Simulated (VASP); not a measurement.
# ScZn (P1) in VASP: single point with r2SCAN

Aim: the single point of ScZn with r2SCAN.

All numbers are computed with VASP 6.6.1; they aren't measurements. Logs are shortened: lines on timing, memory, paths and dates and some standing lists are left out, and cuts for length are marked.

### Step 1. The cell of the first run

The typed cell holds 2 atoms: a = 3.334 Å, b = 3.334 Å, c = 3.334 Å, α = 90.00°, β = 90.00°, γ = 90.00°.

### Step 2. Single point, r2SCAN

POSCAR reads:

```
ScZn
1.0
    3.3340190000      0.0000000000      0.0000000000
    0.0000000000      3.3340190000      0.0000000000
    0.0000000000      0.0000000000      3.3340190000
Sc Zn
1 1
Direct
   -0.0096660000     -0.0075720000      0.0045210000
    0.5062610000      0.4882470000      0.4914710000
```

INCAR.step1 reads:

```
SYSTEM = ScZn
  PREC = Accurate
  ENCUT = 550
  ISMEAR = -1
  SIGMA = 0.1
  LREAL = .FALSE.
  LASPH = .TRUE.
  NELM = 120
  NBANDS = 18
  GGA = PE
  ALGO = Normal
  EDIFF = 1E-5
  LWAVE = .TRUE.
  LCHARG = .FALSE.
  GGA_COMPAT = .FALSE.
```

INCAR.step2 reads:

```
SYSTEM = ScZn
  PREC = Accurate
  ENCUT = 550
  EDIFF = 1E-6
  ISMEAR = -1
  SIGMA = 0.1
  LREAL = .FALSE.
  LASPH = .TRUE.
  NELM = 120
  ALGO = Normal
  ISIF = 2
  LWAVE = .FALSE.
  LCHARG = .FALSE.
  METAGGA = R2SCAN
  LMIXTAU = .TRUE.
  NBANDS = 18
  ISTART = 1
  GGA_COMPAT = .FALSE.
```

KPOINTS reads:

```
regular mesh
0
G
  12 12 12
  0 0 0
```

Potentials or basis: VASP PAW PBE potentials, release 64 (Sc_sv, Zn).

Launch:

```
cat potpaw_PBE.64/Sc_sv/POTCAR potpaw_PBE.64/Zn/POTCAR > POTCAR
cp INCAR.step1 INCAR
mpirun -np 1 vasp_std > vasp.out
cp INCAR.step2 INCAR
mpirun -np 1 vasp_std > vasp.out
```

OUTCAR:

```text
SYSTEM = ScZn
   PREC = Accurate
   ENCUT = 550
   EDIFF = 1E-6
   ISMEAR = -1
   LREAL = .FALSE.
   LASPH = .TRUE.
   NELM = 120
   ISIF = 2
   METAGGA = R2SCAN
   ISTART = 1

 ion  position               nearest neighbor table
   1  0.990  0.992  0.005-   2 2.82   2 2.84   2 2.87   2 2.89   2 2.89   2 2.90   2 2.94   2 2.95

   2  0.506  0.488  0.491-   1 2.82   1 2.84   1 2.87   1 2.89   1 2.89   1 2.90   1 2.94   1 2.95

  LATTYP: Found a simple cubic cell.
 ALAT       =     3.3340190000

  Lattice vectors:

 A1 = (   3.3340190000,   0.0000000000,   0.0000000000)
 A2 = (   0.0000000000,   3.3340190000,   0.0000000000)
 A3 = (   0.0000000000,   0.0000000000,   3.3340190000)

Analysis of symmetry for initial positions (statically):
=====================================================================
 Subroutine PRICEL returns:
 Original cell was already a primitive cell.

 Routine SETGRP: Setting up the symmetry group for a
 simple cubic supercell.

 Subroutine GETGRP returns: Found  1 space group operations
 (whereof  1 operations were pure point group operations)
 out of a pool of 48 trial point group operations.

The static configuration has the point symmetry C_1 .

Analysis of symmetry for dynamics (positions and initial velocities):
=====================================================================
 Subroutine PRICEL returns:
 Original cell was already a primitive cell.

 Routine SETGRP: Setting up the symmetry group for a
 simple cubic supercell.

 Subroutine GETGRP returns: Found  1 space group operations
 (whereof  1 operations were pure point group operations)
 out of a pool of 48 trial point group operations.

The dynamic configuration has the point symmetry C_1 .

 Subroutine INISYM returns: Found  1 space group operations
 (whereof  1 operations are pure point group operations),
 and found     1 'primitive' translations

----------------------------------------------------------------------------------------

                                     Primitive cell

  volume of cell :      37.0599

  direct lattice vectors                    reciprocal lattice vectors
     3.334019000  0.000000000  0.000000000     0.299938303  0.000000000  0.000000000
[... 80 lines left out ...]
   ISPIN  =      1    spin polarized calculation?
   LNONCOLLINEAR =      F non collinear calculations
   LSORBIT =      F    spin-orbit coupling
   LASPH  =      T    aspherical Exc in radial PAW
   ENCUT  =  550.0 eV  40.42 Ry    6.36 a.u.   6.38  6.38  6.38*2*pi/ulx,y,z
   NELM   =    120;   NELMIN=  2; NELMDL=  0     # of ELM steps
   EDIFF  = 0.1E-05   stopping-criterion for ELM
   LREAL  =      F    real-space projection
   EDIFFG = 0.1E-04   stopping-criterion for IOM
   NSW    =      0    number of steps for IOM
   IBRION =     -1    ionic relax: 0-MD 1-quasi-New 2-CG
   NFREE  =      0    steps in history (QN), initial steepest desc. (CG)
   ISIF   =      2    stress and relaxation
   ISYM   =      2    0-nonsym 1-usesym 2-fastsym
   POTIM  = 0.5000    time-step for ionic-motion
   TEBEG  =    0.0;   TEEND  =   0.0 temperature during run
   PSTRESS=    0.0 pullay stress
   NELECT =      23.0000    total number of electrons
   NUPDOWN=      -1.0000    fix difference up-down
   EMIN   =  10.00;   EMAX   =-10.00  energy-range for DOS
   EFERMI =   0.00;   METHOD = LEGACY
   ISMEAR =    -1;   SIGMA  =   0.10  broadening in eV -4-tet -1-fermi 0-gaus
   EFERMI_NEDOS =   21; number of points for ismear=-14 and -15
   IALGO  =     38    algorithm
   IMIX   =      4    mixing-type and parameters
     AMIX     =   0.40;   BMIX     =  1.00
     AMIX_MAG =   1.60;   BMIX_MAG =  1.00
  volume/ion in A,a.u.               =      18.53       125.05
  Fermi-wavevector in a.u.,A,eV,Ry     =   1.396420  2.638851 26.531206  1.949989
  Thomas-Fermi vector in A             =   2.519776
   LORBIT       =      0    0 simple, 1 ext, 2 COOP (PROOUT), +10 PAW based schemes
   METAGGA = R2SCAN    functional components
   LHFCALC =     F    Hartree Fock is set to
   AEXX    =    0.0000 exact exchange contribution
   IVDW    =     0    specifies the selected vdW correction
   LEPSILON=     F    determine dielectric tensor
   LRPA    =     F    only Hartree local field effects (RPA)
 non-spin polarized calculation
  energy-cutoff  :      550.00
  volume of cell :       37.06
 maximum number of plane-waves:      1108
 NGX is ok and might be reduce to    28
   NGX = 13   NGY = 13   NGZ = 13

 number of electron      22.9999997 magnetization

 Free energy of the ion-electron system (eV)
  ---------------------------------------------------
  ext. energy  EPLUGINS =         0.00000000
  ---------------------------------------------------
  free energy    TOTEN  =       -21.11797682 eV

  energy without entropy =      -21.06858661  energy(sigma->0) =      -21.09328171

 E-fermi :   3.7569     XC(G=0): -11.7693

 val. band max:        3.7522110674   @ k =   0.0833   0.1667   0.1667
 cond. band min:       3.7657213157   @ k =   0.1667   0.5000   0.2500
 fundamental gap:      0.0135102484
 Fermi energy:         3.7569355804

 k-point     1 :       0.0000    0.0000    0.0000
  band No.  band energies     occupation
      1     -48.0517      2.00000
      2     -25.6246      2.00000
      3     -25.6242      2.00000
      4     -25.6236      2.00000
      5      -4.4006      2.00000
      6      -3.7661      2.00000
[... 481 lines left out ...]
      5      -4.1841      2.00000
      6      -3.7475      2.00000
[... 10 lines left out ...]
     17       9.3627      0.00000
     18      10.0611      0.00000

 [... further k-points ...]

------------------------ aborting loop because EDIFF is reached ----------------------------------------

  FORCE on cell =-STRESS in cart. coord.  units (eV):
  Direction    XX          YY          ZZ          XY          YZ          ZX
  --------------------------------------------------------------------------------------
  -------------------------------------------------------------------------------------
  Total        0.0654253      0.0765537      0.0698674     -0.0074559      0.0067604     -0.0270621
  in kB        2.8284714      3.3095789      3.0205136     -0.3223350      0.2922674     -1.1699510
  external PRESSURE =       3.0528546 kB  Pullay stress =       0.0000000 kB

 VOLUME and BASIS-vectors are now :
 -----------------------------------------------------------------------------
  energy-cutoff  :      550.00
  volume of cell :       37.06
      direct lattice vectors                 reciprocal lattice vectors
     3.334019000  0.000000000  0.000000000     0.299938303  0.000000000  0.000000000
     0.000000000  3.334019000  0.000000000     0.000000000  0.299938303  0.000000000
     0.000000000  0.000000000  3.334019000     0.000000000  0.000000000  0.299938303

 POSITION                                       TOTAL-FORCE (eV/Angst)
 -----------------------------------------------------------------------------------
      3.30179      3.30877      0.01507         0.219629     -0.054099     -0.178727
      1.68788      1.62782      1.63857        -0.219629      0.054099      0.178727
 -----------------------------------------------------------------------------------
    total drift:                               -0.006017     -0.006211      0.001504

  FREE ENERGIE OF THE ION-ELECTRON SYSTEM (eV)
  ---------------------------------------------------
  free  energy   TOTEN  =       -21.1179768184 eV

  energy  without entropy=      -21.0685866111  energy(sigma->0) =      -21.09328171
```

OUTCAR.step1:

```text
SYSTEM = ScZn
   PREC = Accurate
   ENCUT = 550
   ISMEAR = -1
   LREAL = .FALSE.
   LASPH = .TRUE.
[... 726 lines left out ...]
      3.30179      3.30877      0.01507         0.206475     -0.054519     -0.169704
      1.68788      1.62782      1.63857        -0.206475      0.054519      0.169704
 -----------------------------------------------------------------------------------
    total drift:                               -0.000049      0.000152     -0.000180

  FREE ENERGIE OF THE ION-ELECTRON SYSTEM (eV)
  ---------------------------------------------------
  free  energy   TOTEN  =        -8.1334942581 eV

  energy  without entropy=       -8.0732564713  energy(sigma->0) =       -8.10337536
```

It took 14 min on 1 thread of Intel Xeon 6975P-C (Granite Rapids), shared host; peak memory 0.72 GiB.

What came out:

```yaml
Free_energy: -21.1180 eV
Pressure: 0.3 GPa
Largest_force: 0.288 eV/Å
Band_gap_on_the_k_mesh: zero (an odd number of electrons rules out a gap without spin polarisation)
```

Forces in eV/Å, atoms in the order of the input:
```
Sc   0.220 -0.054 -0.179
Zn  -0.220  0.054  0.179
```

Caveat: the PAW data sets were made with another functional, which shifts forces and pressure a little.
